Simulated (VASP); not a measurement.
# LuBi (Fm-3m) in VASP: a series of runs

LuBi is run at these levels: LDA; tasks: single point.

All numbers are computed with VASP 6.6.1; they aren't measurements. Logs are shortened: lines on timing, memory, paths and dates and some standing lists are left out, and cuts for length are marked.

### Step 1. The cell of the first run

The structure is cubic, space group Fm-3m (No. 225). Conventional cell: a = 5.990 Å, b = 5.990 Å, c = 5.990 Å, α = 90.00°, β = 90.00°, γ = 90.00°. Within 3.9 Å of Lu (site symmetry m-3m) lie 6 Bi at 2.99 Å. Within 3.9 Å of Bi (site symmetry m-3m) lie 6 Lu at 2.99 Å.

### Step 2. Single point, LDA (26.86 Å³/atom)

INCAR reads:

```
ALGO = Normal
EDIFF = 1E-6
ENCUT = 520
GGA = CA
ISIF = 2
ISMEAR = -1
LASPH = True
LCHARG = False
LREAL = False
LWAVE = False
NBANDS = 27
NELM = 60
PREC = Accurate
SIGMA = 0.05
```

KPOINTS reads:

```
k-points
0
Gamma
  10 10 10
```

POSCAR reads:

```
LuBi
1.0
    0.0000000000      2.9949162000      2.9949162000
    2.9949162000      0.0000000000      2.9949162000
    2.9949162000      2.9949162000      0.0000000000
Lu Bi
1 1
Direct
    0.5000000000      0.5000000000      0.5000000000
    0.0000000000      0.0000000000      0.0000000000
```

Potentials or basis: VASP PAW PBE potentials, release 64 (Lu, Bi_d).

Run with:

```sh
> cat potpaw_PBE.64/Lu/POTCAR potpaw_PBE.64/Bi_d/POTCAR > POTCAR
> mpirun -np 1 vasp_std > vasp.out
```

OUTCAR:

```text
EDIFF = 1E-6
   ENCUT = 520
   GGA = CA
   ISIF = 2
   ISMEAR = -1
   LASPH = True
   LREAL = False
   NELM = 60
   PREC = Accurate

 ion  position               nearest neighbor table
   1  0.500  0.500  0.500-   2 2.99   2 2.99   2 2.99   2 2.99   2 2.99   2 2.99
   2  0.000  0.000  0.000-   1 2.99   1 2.99   1 2.99   1 2.99   1 2.99   1 2.99

  LATTYP: Found a face centered cubic cell.
 ALAT       =     5.9898324000

  Lattice vectors:

 A1 = (   0.0000000000,   2.9949162000,   2.9949162000)
 A2 = (   2.9949162000,   0.0000000000,   2.9949162000)
 A3 = (   2.9949162000,   2.9949162000,   0.0000000000)

Analysis of symmetry for initial positions (statically):
=====================================================================
 Subroutine PRICEL returns:
 Original cell was already a primitive cell.

 Routine SETGRP: Setting up the symmetry group for a
 face centered cubic supercell.

 Subroutine GETGRP returns: Found 48 space group operations
 (whereof 48 operations were pure point group operations)
 out of a pool of 48 trial point group operations.

The static configuration has the point symmetry O_h .

Analysis of symmetry for dynamics (positions and initial velocities):
=====================================================================
 Subroutine PRICEL returns:
 Original cell was already a primitive cell.

 Routine SETGRP: Setting up the symmetry group for a
 face centered cubic supercell.

 Subroutine GETGRP returns: Found 48 space group operations
 (whereof 48 operations were pure point group operations)
 out of a pool of 48 trial point group operations.

The dynamic configuration has the point symmetry O_h .

 Subroutine INISYM returns: Found 48 space group operations
 (whereof 48 operations are pure point group operations),
 and found     1 'primitive' translations

----------------------------------------------------------------------------------------

                                     Primitive cell

  volume of cell :      53.7259

  direct lattice vectors                    reciprocal lattice vectors
     0.000000000  2.994916200  2.994916200    -0.166949579  0.166949579  0.166949579
     2.994916200  0.000000000  2.994916200     0.166949579 -0.166949579  0.166949579
     2.994916200  2.994916200  0.000000000     0.166949579  0.166949579 -0.166949579

  length of vectors
     4.235451108  4.235451108  4.235451108     0.289165154  0.289165154  0.289165154

  position of ions in fractional coordinates (direct lattice)
     0.500000000  0.500000000  0.500000000
     0.000000000  0.000000000  0.000000000

  ion indices of the primitive-cell ions
   primitive index   ion index
                 1           1
                 2           2

----------------------------------------------------------------------------------------

 KPOINTS: k-points

Automatic generation of k-mesh.
 Grid dimensions read from file:
 generate k-points for:   10   10   10

 Generating k-lattice:

  Cartesian coordinates                     Fractional coordinates (reciprocal lattice)
    -0.016694958  0.016694958  0.016694958     0.100000000  0.000000000  0.000000000
     0.016694958 -0.016694958  0.016694958     0.000000000  0.100000000  0.000000000
     0.016694958  0.016694958 -0.016694958     0.000000000  0.000000000  0.100000000

  Length of vectors
     0.028916515  0.028916515  0.028916515

  Shift w.r.t. Gamma in fractional coordinates (k-lattice)
     0.000000000  0.000000000  0.000000000

 Subroutine IBZKPT returns following result:
 ===========================================

 Found     47 irreducible k-points:

 Following reciprocal coordinates:
            Coordinates               Weight
  0.000000  0.000000  0.000000      1.000000
  0.100000  0.000000  0.000000      8.000000
  0.200000  0.000000  0.000000      8.000000
  0.300000  0.000000  0.000000      8.000000
  0.400000  0.000000  0.000000      8.000000
  0.500000  0.000000  0.000000      4.000000
[... 16 lines left out ...]
  0.300000  0.300000  0.000000      6.000000
  0.400000  0.300000  0.000000     24.000000
 [... further k-points ...]
   k-points           NKPTS =     47   k-points in BZ     NKDIM =     47   number of bands    NBANDS=     27
   number of dos      NEDOS =    301   number of ions     NIONS =      2
   total plane-waves  NPLWV =  32768
   dimension x,y,z NGX =    32 NGY =   32 NGZ =   32
   dimension x,y,z NGXF=    64 NGYF=   64 NGZF=   64
   ions per type =               1   1
   NGX,Y,Z   is equivalent  to a cutoff of  12.56, 12.56, 12.56 a.u.
   NGXF,Y,Z  is equivalent  to a cutoff of  25.12, 25.12, 25.12 a.u.
 SYSTEM =  unknown system
   PREC   = accura    normal or accurate (medium, high low for compatibility)
   ISTART =      0    job   : 0-new  1-cont  2-samecut
   ICHARG =      2    charge: 1-file 2-atom 10-const
   ISPIN  =      1    spin polarized calculation?
   LNONCOLLINEAR =      F non collinear calculations
   LSORBIT =      F    spin-orbit coupling
   LASPH  =      T    aspherical Exc in radial PAW
   ENCUT  =  520.0 eV  38.22 Ry    6.18 a.u.   7.88  7.88  7.88*2*pi/ulx,y,z
   NELM   =     60;   NELMIN=  2; NELMDL= -5     # of ELM steps
   EDIFF  = 0.1E-05   stopping-criterion for ELM
   LREAL  =      F    real-space projection
   EDIFFG = 0.1E-04   stopping-criterion for IOM
   NSW    =      0    number of steps for IOM
   IBRION =     -1    ionic relax: 0-MD 1-quasi-New 2-CG
   NFREE  =      0    steps in history (QN), initial steepest desc. (CG)
   ISIF   =      2    stress and relaxation
   ISYM   =      2    0-nonsym 1-usesym 2-fastsym
   POTIM  = 0.5000    time-step for ionic-motion
   TEBEG  =    0.0;   TEEND  =   0.0 temperature during run
   PSTRESS=    0.0 pullay stress
   NELECT =      40.0000    total number of electrons
   NUPDOWN=      -1.0000    fix difference up-down
   EMIN   =  10.00;   EMAX   =-10.00  energy-range for DOS
   EFERMI =   0.00;   METHOD = LEGACY
   ISMEAR =    -1;   SIGMA  =   0.05  broadening in eV -4-tet -1-fermi 0-gaus
   EFERMI_NEDOS =   21; number of points for ismear=-14 and -15
   IALGO  =     38    algorithm
   IMIX   =      4    mixing-type and parameters
     AMIX     =   0.40;   BMIX     =  1.00
     AMIX_MAG =   1.60;   BMIX_MAG =  1.00
  volume/ion in A,a.u.               =      26.86       181.28
  Fermi-wavevector in a.u.,A,eV,Ry     =   1.483771  2.803920 29.954257  2.201576
  Thomas-Fermi vector in A             =   2.597391
   LORBIT       =      0    0 simple, 1 ext, 2 COOP (PROOUT), +10 PAW based schemes
   GGA     = CA    functional components
   LHFCALC =     F    Hartree Fock is set to
   AEXX    =    0.0000 exact exchange contribution
   IVDW    =     0    specifies the selected vdW correction
   LEPSILON=     F    determine dielectric tensor
   LRPA    =     F    only Hartree local field effects (RPA)
 non-spin polarized calculation
  energy-cutoff  :      520.00
  volume of cell :       53.73
 maximum number of plane-waves:      1460
   NGX = 15   NGY = 15   NGZ = 15

 number of electron      40.0000003 magnetization

 Free energy of the ion-electron system (eV)
  ---------------------------------------------------
  ext. energy  EPLUGINS =         0.00000000
  ---------------------------------------------------
  free energy    TOTEN  =       -11.35922455 eV

  energy without entropy =      -11.35711104  energy(sigma->0) =      -11.35816779

 E-fermi :   5.7255     XC(G=0): -11.1949

 val. band max:        5.6976234095   @ k =   0.5000   0.4000   0.0000
 cond. band min:       5.9145321528   @ k =   0.4000   0.3000   0.0000
 fundamental gap:      0.2169087433
 Fermi energy:         5.7255311214

 k-point     1 :       0.0000    0.0000    0.0000
  band No.  band energies     occupation
      1     -50.5851      2.00000
      2     -21.4560      2.00000
      3     -21.4560      2.00000
      4     -21.4560      2.00000
      5     -16.4212      2.00000
      6     -16.4212      2.00000
[... 19 lines left out ...]
     26       8.5814      0.00000
     27      12.0378      0.00000

 k-point     2 :       0.1000    0.0000    0.0000
  band No.  band energies     occupation
      1     -50.5849      2.00000
      2     -21.4646      2.00000
      3     -21.4596      2.00000
      4     -21.4596      2.00000
      5     -16.4146      2.00000
      6     -16.4146      2.00000
[... 19 lines left out ...]
     26       9.8387      0.00000
     27      12.4146      0.00000

 k-point     3 :       0.2000    0.0000    0.0000
  band No.  band energies     occupation
      1     -50.5845      2.00000
      2     -21.4869      2.00000
      3     -21.4691      2.00000
      4     -21.4691      2.00000
      5     -16.3973      2.00000
      6     -16.3973      2.00000
[... 19 lines left out ...]
     26      11.4936      0.00000
     27      13.1263      0.00000

 k-point     4 :       0.3000    0.0000    0.0000
  band No.  band energies     occupation
      1     -50.5840      2.00000
      2     -21.5143      2.00000
      3     -21.4807      2.00000
      4     -21.4807      2.00000
      5     -16.3762      2.00000
      6     -16.3762      2.00000
[... 19 lines left out ...]
     26      11.5661      0.00000
     27      14.3298      0.00000

 k-point     5 :       0.4000    0.0000    0.0000
  band No.  band energies     occupation
      1     -50.5835      2.00000
      2     -21.5363      2.00000
      3     -21.4901      2.00000
      4     -21.4901      2.00000
      5     -16.3591      2.00000
      6     -16.3591      2.00000
[... 19 lines left out ...]
     26      12.3362      0.00000
     27      13.8234      0.00000

 k-point     6 :       0.5000    0.0000    0.0000
  band No.  band energies     occupation
      1     -50.5834      2.00000
      2     -21.5446      2.00000
      3     -21.4936      2.00000
      4     -21.4936      2.00000
      5     -16.3526      2.00000
      6     -16.3526      2.00000
[... 444 lines left out ...]
      1     -50.5834      2.00000
      2     -21.5284      2.00000
      3     -21.4930      2.00000
      4     -21.4883      2.00000
      5     -16.3909      2.00000
      6     -16.3524      2.00000
[... 19 lines left out ...]
     26      12.7685      0.00000
     27      14.0992      0.00000

 k-point    22 :      -0.2000    0.2000    0.0000
  band No.  band energies     occupation
      1     -50.5838      2.00000
      2     -21.5174      2.00000
      3     -21.4866      2.00000
      4     -21.4774      2.00000
      5     -16.3974      2.00000
      6     -16.3605      2.00000
[... 19 lines left out ...]
     26      13.0897      0.00000
     27      13.8566      0.00000

 k-point    23 :       0.3000    0.3000    0.0000
  band No.  band energies     occupation
      1     -50.5837      2.00000
      2     -21.5202      2.00000
      3     -21.4744      2.00000
      4     -21.4744      2.00000
      5     -16.4112      2.00000
      6     -16.3839      2.00000
[... 19 lines left out ...]
     26      11.1310      0.00000
     27      15.2550      0.00000

 k-point    24 :       0.4000    0.3000    0.0000
  band No.  band energies     occupation
      1     -50.5834      2.00000
      2     -21.5233      2.00000
      3     -21.4822      2.00000
      4     -21.4798      2.00000
      5     -16.4035      2.00000
      6     -16.3916      2.00000
[... 19 lines left out ...]
     26      10.6453      0.00000
     27      15.1381      0.00000

 [... further k-points ...]

------------------------ aborting loop because EDIFF is reached ----------------------------------------

  FORCE on cell =-STRESS in cart. coord.  units (eV):
  Direction    XX          YY          ZZ          XY          YZ          ZX
  --------------------------------------------------------------------------------------
  -------------------------------------------------------------------------------------
  Total        0.9486918      0.9486918      0.9486918      0.0000000      0.0000000      0.0000000
  in kB       28.2912207     28.2912207     28.2912207      0.0000000      0.0000000      0.0000000
  external PRESSURE =      28.2912207 kB  Pullay stress =       0.0000000 kB

 VOLUME and BASIS-vectors are now :
 -----------------------------------------------------------------------------
  energy-cutoff  :      520.00
  volume of cell :       53.73
      direct lattice vectors                 reciprocal lattice vectors
     0.000000000  2.994916200  2.994916200    -0.166949579  0.166949579  0.166949579
     2.994916200  0.000000000  2.994916200     0.166949579 -0.166949579  0.166949579
     2.994916200  2.994916200  0.000000000     0.166949579  0.166949579 -0.166949579

 POSITION                                       TOTAL-FORCE (eV/Angst)
 -----------------------------------------------------------------------------------
      2.99492      2.99492      2.99492        -0.000000      0.000000      0.000000
      0.00000      0.00000      0.00000         0.000000     -0.000000     -0.000000
 -----------------------------------------------------------------------------------
    total drift:                                0.000000     -0.000000      0.000000

  FREE ENERGIE OF THE ION-ELECTRON SYSTEM (eV)
  ---------------------------------------------------
  free  energy   TOTEN  =       -11.3592245464 eV

  energy  without entropy=      -11.3571110352  energy(sigma->0) =      -11.35816779
```

Wall time 26 s (1 thread of AMD EPYC 9R45 (Zen 5), shared host); peak memory 0.18 GiB.

What came out:

```yaml
Free_energy: -11.3592 eV
Pressure: 2.8 GPa
Band_gap_on_the_k_mesh: zero (bands 20 and 21 overlap by 1.72 eV)
```

Caveat: the PAW data sets were made with another functional, which shifts forces and pressure a little; spin-orbit coupling is left out, which moves the levels of the heavy elements.

### Step 3. Single point, LDA

This run uses another cell than the first one, of 29.85 Å³/atom.

INCAR reads:

```
SYSTEM = LuBi
PREC     = Accurate       ! precision mode
ENCUT    = 520            ! plane-wave cutoff, eV
EDIFF    = 1E-6           ! SCF threshold, eV
ISMEAR   = -1             ! smearing method
SIGMA    = 0.05           ! smearing width, eV
LREAL    = .False.        ! projectors in reciprocal space
LASPH    = .True.         ! aspherical terms in the spheres
NELM     = 60             ! most SCF steps
ALGO     = Normal         ! electronic algorithm
ISIF     = 2              ! what is computed and relaxed
LWAVE    = .False.        ! write WAVECAR
LCHARG   = .True.         ! write CHGCAR
GGA      = CA             ! functional
LELF     = .True.         ! ELF
LVHAR    = .True.       
NBANDS   = 27             ! bands
```

KPOINTS reads:

```
regular mesh
0
Gamma
  10 10 10
  0 0 0
```

POSCAR reads:

```
LuBi
1.0
    0.0000000000      3.1019669897      3.1019669897
    3.1019669897      0.0000000000      3.1019669897
    3.1019669897      3.1019669897      0.0000000000
Lu Bi
1 1
Direct
    0.5000000000      0.5000000000      0.5000000000
    0.0000000000      0.0000000000      0.0000000000
```

Potentials or basis: VASP PAW PBE potentials, release 64 (Lu, Bi_d).

Run with:

```sh
> cat potpaw_PBE.64/Lu/POTCAR potpaw_PBE.64/Bi_d/POTCAR > POTCAR
> mpirun -np 1 vasp_std > vasp.out
```

Wall time 41 s (1 thread of AMD EPYC 9R45 (Zen 5), shared host); peak memory 0.2 GiB.

Results (log left out):

```yaml
Free_energy: -11.3318 eV
Pressure: -3.8 GPa
Band_gap_on_the_k_mesh: zero (bands 20 and 21 overlap by 1.31 eV)
```

Levels at points of the mesh, in eV from the Fermi level:
```tsv
k point	band 17	band 18	band 19	band 20	band 21	band 22	band 23	band 24
(0.00, 0.00, 0.00)	-5.68	0.83	0.83	0.83	1.04	1.04	1.04	1.85
(0.50, 0.00, 0.00)	-5.67	-4.93	-1.89	-1.89	2.51	2.68	2.68	2.94
(0.50, 0.50, 0.00)	-5.69	-3.37	-0.97	-0.97	-0.47	1.25	2.66	3.40
```

Caveat: the cell stands under tension; the PAW data sets were made with another functional, which shifts forces and pressure a little; spin-orbit coupling is left out, which moves the levels of the heavy elements.

The gap in the log of VASP goes by the Fermi energy; the results here count the filled bands.